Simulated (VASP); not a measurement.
# PdPtAu (P3m1) in VASP: single point with r2SCAN+D4

Aim: the single point of PdPtAu with r2SCAN+D4.

Everything below comes from runs of VASP 6.6.1. Logs are shortened: lines on timing, memory, paths and dates and some standing lists are left out, and cuts for length are marked.

## 1. The cell of the first run

Symmetry: P3m1, No. 156, trigonal system. Conventional cell: a = 2.850 Å, b = 2.850 Å, c = 6.986 Å, α = 90.00°, β = 90.00°, γ = 120.00°. Within 3.7 Å of Pd (site symmetry 3m) lie 3 Pt at 2.78 Å and 6 Pd at 2.85 Å and 3 Au at 2.86 Å. Within 3.7 Å of Pt (site symmetry 3m) lie 3 Pd at 2.78 Å and 6 Pt at 2.85 Å and 3 Au at 2.91 Å. Within 3.8 Å of Au (site symmetry 3m) lie 6 Au at 2.85 Å and 3 Pd at 2.86 Å and 3 Pt at 2.91 Å.

## 2. Single point, r2SCAN+D4

Input file POSCAR:

```
PdPtAu
1.0
    2.8495180200      0.0000000000      0.0000000000
   -1.4247590100      2.4677549900      0.0000000000
    0.0000000000      0.0000000000      6.9863810000
Pd Pt Au
1 1 1
Direct
    0.0000000000      0.0000000000      0.3379549999
    0.6666666688      0.3333333306      0.6590910000
    0.3333333312      0.6666666694      0.0029540001
```

Input file INCAR.step1:

```
PREC = Accurate ; ENCUT = 550
ISMEAR = 0 ; SIGMA = 0.1
LREAL = False ; LASPH = True
NELM = 120 ; NBANDS = 22
GGA = PE ; ALGO = Normal
EDIFF = 1E-5 ; LWAVE = True
LCHARG = False ; GGA_COMPAT = False
```

Input file INCAR.step2:

```
PREC = Accurate ; ENCUT = 550
EDIFF = 1E-6 ; ISMEAR = 0
SIGMA = 0.1 ; LREAL = False
LASPH = True ; NELM = 120
ALGO = Normal ; ISIF = 2
LWAVE = False ; LCHARG = True
METAGGA = R2SCAN ; LMIXTAU = True
IVDW = 13 ; VDW_S6 = 1.0
VDW_S8 = 0.6018749 ; VDW_A1 = 0.51559235
VDW_A2 = 5.77342911 ; LELF = True
LVHAR = True ; NBANDS = 22
ISTART = 1 ; GGA_COMPAT = False
```

Input file KPOINTS:

```
Automatic mesh
0
Gamma
  12 12 5
```

Potentials or basis: VASP PAW PBE potentials, release 64 (Pd, Pt, Au).

Started as:

```console
$ cat potpaw_PBE.64/Pd/POTCAR potpaw_PBE.64/Pt/POTCAR potpaw_PBE.64/Au/POTCAR > POTCAR
$ cp INCAR.step1 INCAR
$ mpirun -np 1 vasp_std > vasp.out
$ cp INCAR.step2 INCAR
$ mpirun -np 1 vasp_std > vasp.out
```

OUTCAR:

```text
PREC = Accurate
   ENCUT = 550
   EDIFF = 1E-6
   ISMEAR = 0
   LREAL = False
   LASPH = True
   NELM = 120
   ISIF = 2
   METAGGA = R2SCAN
   IVDW = 13
   ISTART = 1

 ion  position               nearest neighbor table
   1  0.000  0.000  0.338-   2 2.78   2 2.78   2 2.78   3 2.86   3 2.86   3 2.86
   2  0.667  0.333  0.659-   1 2.78   1 2.78   1 2.78   3 2.91   3 2.91   3 2.91
   3  0.333  0.667  0.003-   1 2.86   1 2.86   1 2.86   2 2.91   2 2.91   2 2.91

  LATTYP: Found a hexagonal cell.
 ALAT       =     2.8495180200
 C/A-ratio  =     2.4517763885

  Lattice vectors:

 A1 = (   2.8495180200,   0.0000000000,   0.0000000000)
 A2 = (  -1.4247590100,   2.4677549900,   0.0000000000)
 A3 = (   0.0000000000,   0.0000000000,   6.9863810000)

Analysis of symmetry for initial positions (statically):
=====================================================================
 Subroutine PRICEL returns:
 Original cell was already a primitive cell.

 Routine SETGRP: Setting up the symmetry group for a
 hexagonal supercell.

 Subroutine GETGRP returns: Found  6 space group operations
 (whereof  6 operations were pure point group operations)
 out of a pool of 24 trial point group operations.

The static configuration has the point symmetry C_3v.

Analysis of symmetry for dynamics (positions and initial velocities):
=====================================================================
 Subroutine PRICEL returns:
 Original cell was already a primitive cell.

 Routine SETGRP: Setting up the symmetry group for a
 hexagonal supercell.

 Subroutine GETGRP returns: Found  6 space group operations
 (whereof  6 operations were pure point group operations)
 out of a pool of 24 trial point group operations.

The dynamic configuration has the point symmetry C_3v.

 Subroutine INISYM returns: Found  6 space group operations
 (whereof  6 operations are pure point group operations),
 and found     1 'primitive' translations

----------------------------------------------------------------------------------------

                                     Primitive cell

  volume of cell :      49.1276

  direct lattice vectors                    reciprocal lattice vectors
     2.849518020  0.000000000  0.000000000     0.350936542  0.202613307  0.000000000
    -1.424759010  2.467754990  0.000000000     0.000000000  0.405226614  0.000000000
     0.000000000  0.000000000  6.986381000     0.000000000  0.000000000  0.143135623

  length of vectors
     2.849518020  2.849518017  6.986381000     0.405226614  0.405226614  0.143135623

  position of ions in fractional coordinates (direct lattice)
     0.000000000  0.000000000  0.337955000
     0.666666669  0.333333331  0.659091000
     0.333333331  0.666666669  0.002954000

  ion indices of the primitive-cell ions
   primitive index   ion index
                 1           1
                 2           2
                 3           3

----------------------------------------------------------------------------------------

 KPOINTS: Automatic mesh

Automatic generation of k-mesh.
 Grid dimensions read from file:
 generate k-points for:   12   12    5

 Generating k-lattice:

  Cartesian coordinates                     Fractional coordinates (reciprocal lattice)
     0.029244712  0.016884442  0.000000000     0.083333333  0.000000000  0.000000000
     0.000000000  0.033768885  0.000000000     0.000000000  0.083333333  0.000000000
     0.000000000  0.000000000  0.028627125     0.000000000  0.000000000  0.200000000

  Length of vectors
     0.033768885  0.033768885  0.028627125

  Shift w.r.t. Gamma in fractional coordinates (k-lattice)
     0.000000000  0.000000000  0.000000000

 Subroutine IBZKPT returns following result:
 ===========================================

 Found     81 irreducible k-points:

 Following reciprocal coordinates:
            Coordinates               Weight
  0.000000  0.000000  0.000000      1.000000
  0.083333 -0.000000  0.000000      6.000000
  0.166667  0.000000  0.000000      6.000000
  0.250000  0.000000  0.000000      6.000000
  0.333333  0.000000  0.000000      6.000000
  0.416667  0.000000  0.000000      6.000000
[... 16 lines left out ...]
  0.166667  0.000000  0.200000      6.000000
  0.000000  0.166667  0.200000      6.000000
 [... further k-points ...]
   k-points           NKPTS =     81   k-points in BZ     NKDIM =     81   number of bands    NBANDS=     22
   number of dos      NEDOS =    301   number of ions     NIONS =      3
   total plane-waves  NPLWV =  31104
   dimension x,y,z NGX =    24 NGY =   24 NGZ =   54
   dimension x,y,z NGXF=    48 NGYF=   48 NGZF=  108
   ions per type =               1   1   1
   NGX,Y,Z   is equivalent  to a cutoff of  14.00, 14.00, 12.85 a.u.
   NGXF,Y,Z  is equivalent  to a cutoff of  28.00, 28.00, 25.70 a.u.
 SYSTEM =  unknown system
   PREC   = accura    normal or accurate (medium, high low for compatibility)
   ISTART =      1    job   : 0-new  1-cont  2-samecut
   ICHARG =      0    charge: 1-file 2-atom 10-const
   ISPIN  =      1    spin polarized calculation?
   LNONCOLLINEAR =      F non collinear calculations
   LSORBIT =      F    spin-orbit coupling
   LASPH  =      T    aspherical Exc in radial PAW
   ENCUT  =  550.0 eV  40.42 Ry    6.36 a.u.   5.45  5.45 13.36*2*pi/ulx,y,z
   NELM   =    120;   NELMIN=  2; NELMDL=  0     # of ELM steps
   EDIFF  = 0.1E-05   stopping-criterion for ELM
   LREAL  =      F    real-space projection
   EDIFFG = 0.1E-04   stopping-criterion for IOM
   NSW    =      0    number of steps for IOM
   IBRION =     -1    ionic relax: 0-MD 1-quasi-New 2-CG
   NFREE  =      0    steps in history (QN), initial steepest desc. (CG)
   ISIF   =      2    stress and relaxation
   ISYM   =      2    0-nonsym 1-usesym 2-fastsym
   POTIM  = 0.5000    time-step for ionic-motion
   TEBEG  =    0.0;   TEEND  =   0.0 temperature during run
   PSTRESS=    0.0 pullay stress
   NELECT =      31.0000    total number of electrons
   NUPDOWN=      -1.0000    fix difference up-down
   EMIN   =  10.00;   EMAX   =-10.00  energy-range for DOS
   EFERMI =   0.00;   METHOD = LEGACY
   ISMEAR =     0;   SIGMA  =   0.10  broadening in eV -4-tet -1-fermi 0-gaus
   EFERMI_NEDOS =   21; number of points for ismear=-14 and -15
   IALGO  =     38    algorithm
   IMIX   =      4    mixing-type and parameters
     AMIX     =   0.40;   BMIX     =  1.00
     AMIX_MAG =   1.60;   BMIX_MAG =  1.00
  volume/ion in A,a.u.               =      16.38       110.51
  Fermi-wavevector in a.u.,A,eV,Ry     =   1.404172  2.653499 26.826575  1.971698
  Thomas-Fermi vector in A             =   2.526760
   LORBIT       =      0    0 simple, 1 ext, 2 COOP (PROOUT), +10 PAW based schemes
   METAGGA = R2SCAN    functional components
   LHFCALC =     F    Hartree Fock is set to
   AEXX    =    0.0000 exact exchange contribution
   IVDW    =    13    specifies the selected vdW correction
   LEPSILON=     F    determine dielectric tensor
   LRPA    =     F    only Hartree local field effects (RPA)
 non-spin polarized calculation
 Gauss-broadening in eV      SIGMA  =   0.10
  energy-cutoff  :      550.00
  volume of cell :       49.13
 maximum number of plane-waves:      1515
 NGX is ok and might be reduce to    24
   NGX = 11   NGY = 11   NGZ = 27

 number of electron      30.9999997 magnetization

 Free energy of the ion-electron system (eV)
  ---------------------------------------------------
  ext. energy  EPLUGINS =         0.00000000
  ---------------------------------------------------
  free energy    TOTEN  =      -125.08162410 eV

  energy without entropy =     -125.06244248  energy(sigma->0) =     -125.07203329

 E-fermi :   8.9113     XC(G=0): -13.7689

 val. band max:        8.9085296225   @ k =   0.5000   0.0000   0.2000
 cond. band min:       8.9190784922   @ k =   0.2500   0.2500   0.4000
 fundamental gap:      0.0105488697
 Fermi energy:         8.9112505173

 k-point     1 :       0.0000    0.0000    0.0000
  band No.  band energies     occupation
      1      -0.0175      2.00000
      2       1.8579      2.00000
      3       3.5117      2.00000
      4       4.6119      2.00000
      5       4.6119      2.00000
      6       5.3618      2.00000
[... 14 lines left out ...]
     21      25.2050      0.00000
     22      25.3667      0.00000

 k-point     2 :       0.0833   -0.0000    0.0000
  band No.  band energies     occupation
      1       0.2176      2.00000
      2       2.0787      2.00000
      3       3.6657      2.00000
      4       4.5216      2.00000
      5       4.7577      2.00000
      6       5.3226      2.00000
[... 14 lines left out ...]
     21      25.4387      0.00000
     22      25.5536      0.00000

 k-point     3 :       0.1667    0.0000    0.0000
  band No.  band energies     occupation
      1       0.8790      2.00000
      2       2.6426      2.00000
      3       3.9922      2.00000
      4       4.3617      2.00000
      5       4.7469      2.00000
      6       5.1670      2.00000
[... 14 lines left out ...]
     21      23.8799      0.00000
     22      25.9275      0.00000

 k-point     4 :       0.2500    0.0000    0.0000
  band No.  band energies     occupation
      1       1.7758      2.00000
      2       3.0583      2.00000
      3       3.9057      2.00000
      4       4.3878      2.00000
      5       4.4666      2.00000
      6       5.0436      2.00000
[... 14 lines left out ...]
     21      21.2355      0.00000
     22      23.7020      0.00000

 k-point     5 :       0.3333    0.0000    0.0000
  band No.  band energies     occupation
      1       2.3791      2.00000
      2       3.0211      2.00000
      3       3.4117      2.00000
      4       4.2772      2.00000
      5       4.7398      2.00000
      6       5.2483      2.00000
[... 417 lines left out ...]
 k-point    22 :       0.0000    0.0833    0.2000
  band No.  band energies     occupation
      1       0.3345      2.00000
      2       1.9723      2.00000
      3       3.5504      2.00000
      4       4.5016      2.00000
      5       4.7631      2.00000
      6       4.9649      2.00000
[... 14 lines left out ...]
     21      25.2813      0.00000
     22      25.6824      0.00000

 k-point    23 :       0.1667    0.0000    0.2000
  band No.  band energies     occupation
      1       0.9741      2.00000
      2       2.5413      2.00000
      3       3.8591      2.00000
      4       4.2427      2.00000
      5       4.6482      2.00000
      6       5.1625      2.00000
[... 14 lines left out ...]
     21      23.7413      0.00000
     22      25.4128      0.00000

 k-point    24 :       0.0000    0.1667    0.2000
  band No.  band energies     occupation
      1       0.9963      2.00000
      2       2.5456      2.00000
      3       3.8523      2.00000
      4       4.2885      2.00000
      5       4.7676      2.00000
      6       4.9786      2.00000
[... 14 lines left out ...]
     21      24.2951      0.00000
     22      25.2880      0.00000

 [... further k-points ...]

------------------------ aborting loop because EDIFF is reached ----------------------------------------

  DFT-D4 for vdW energy calculation

  Edisp (eV):   -0.63376

  FORCE on cell =-STRESS in cart. coord.  units (eV):
  Direction    XX          YY          ZZ          XY          YZ          ZX
  --------------------------------------------------------------------------------------
  -------------------------------------------------------------------------------------
  Total      -2.43770    -2.43770    -1.89032     0.00000     0.00000     0.00000
  in kB     -79.49965   -79.49965   -61.64822     0.00000     0.00000     0.00000
  external pressure =      -73.55 kB  Pullay stress =        0.00 kB

 VOLUME and BASIS-vectors are now :
 -----------------------------------------------------------------------------
  energy-cutoff  :      550.00
  volume of cell :       49.13
      direct lattice vectors                 reciprocal lattice vectors
     2.849518020  0.000000000  0.000000000     0.350936542  0.202613307  0.000000000
    -1.424759010  2.467754990  0.000000000     0.000000000  0.405226614  0.000000000
     0.000000000  0.000000000  6.986381000     0.000000000  0.000000000  0.143135623

 POSITION                                       TOTAL-FORCE (eV/Angst)
 -----------------------------------------------------------------------------------
      0.00000      0.00000      2.36108        -0.000000     -0.000000     -0.124315
      1.42476      0.82258      4.60466         0.000000     -0.000000      0.109677
     -0.00000      1.64517      0.02064        -0.000000      0.000000      0.014639
 -----------------------------------------------------------------------------------
    total drift:                                0.000001     -0.000000      0.000135

  FREE ENERGIE OF THE ION-ELECTRON SYSTEM (eV)
  ---------------------------------------------------
  free  energy   TOTEN  =      -125.7153845808 eV

  energy  without entropy=     -125.6962029575  energy(sigma->0) =     -125.70579377
```

It took 3.6 min on 1 thread of Intel Xeon 8481C, shared host; peak memory 0.27 GiB.

What came out:

- Free energy: -125.7154 eV
- Pressure: -7.4 GPa
- Largest force: 0.124 eV/Å
- Band gap on the k mesh: zero (an odd number of electrons rules out a gap without spin polarisation)
- Dispersion energy per atom: -0.211 eV

Forces on the atoms (eV/Å):
```
Pd   0.000  0.000 -0.124
Pt   0.000  0.000  0.110
Au   0.000  0.000  0.015
```

Stress tensor (GPa, compression positive):
```
-7.95  0.00  0.00
 0.00 -7.95  0.00
 0.00  0.00 -6.16
```

Levels at points of the mesh, in eV from the Fermi level:
```csv
k point,band 13,band 14,band 15,band 16,band 17,band 18
"(0.00, 0.00, 0.00)",-1.99,-1.99,-1.14,-1.14,-0.47,-0.47
"(0.50, 0.00, 0.00)",-0.10,0.01,0.38,2.09,2.20,2.98
```

Caveat: the cell stands under tension; the PAW data sets were made with another functional, which shifts forces and pressure a little; spin-orbit coupling is left out, which moves the levels of the heavy elements.
